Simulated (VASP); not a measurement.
A run of VASP 6.6.1 is set up as follows.

The input INCAR:

```
SYSTEM = TiAu
PREC = Accurate
ENCUT = 520
EDIFF = 1E-8
ISMEAR = -1
SIGMA = 0.03
LREAL = .FALSE.
LASPH = .TRUE.
NELM = 150
ALGO = Fast
ISIF = 2
LWAVE = .FALSE.
LCHARG = .FALSE.
ISPIN = 2
MAGMOM = 1 0
LORBIT = 11
LMAXMIX = 4
GGA = PS
LEFG = .TRUE.
NBANDS = 22
```

File KPOINTS:

```
Automatic mesh
0
G
  10 10 10
  0 0 0
```

Contents of POSCAR:

```
TiAu
1.0
    3.2789440000      0.0000000000      0.0000000000
    0.0000000000      3.2789440000      0.0000000000
    0.0000000000      0.0000000000      3.2789440000
Ti Au
1 1
Direct
    0.5000000000      0.5000000000      0.5000000000
    0.0000000000      0.0000000000      0.0000000000
```

Potentials or basis: VASP PAW PBE potentials, release 64 (Ti_sv, Au).

Command:

```bash
$ cat potpaw_PBE.64/Ti_sv/POTCAR potpaw_PBE.64/Au/POTCAR > POTCAR
$ mpirun -np 1 vasp_std > vasp.out
```

Q: Predict the pressure.

A: -6.7 GPa.

Q: What does it give for the band gap on the k mesh?

A: None (metal or under the smearing width).

Q: Predict the site moments.

A: Ti +0.72; Au +0.09 μB.

Electric field gradients, principal values (V/Å²):
```tsv
atom	Vxx	Vyy	Vzz
1 Ti	0.000	0.000	0.000
2 Au	0.000	0.000	0.000
```

Caveat: the PAW data sets were made with another functional, which shifts forces and pressure a little. The run has no spin-orbit coupling, so splittings on Au are missing.

Timing: the VASP run behind this (2 atoms in its input) took 59 s (wall time) on one MPI rank of Intel Xeon 6975P-C (Granite Rapids). The host was shared with other jobs.
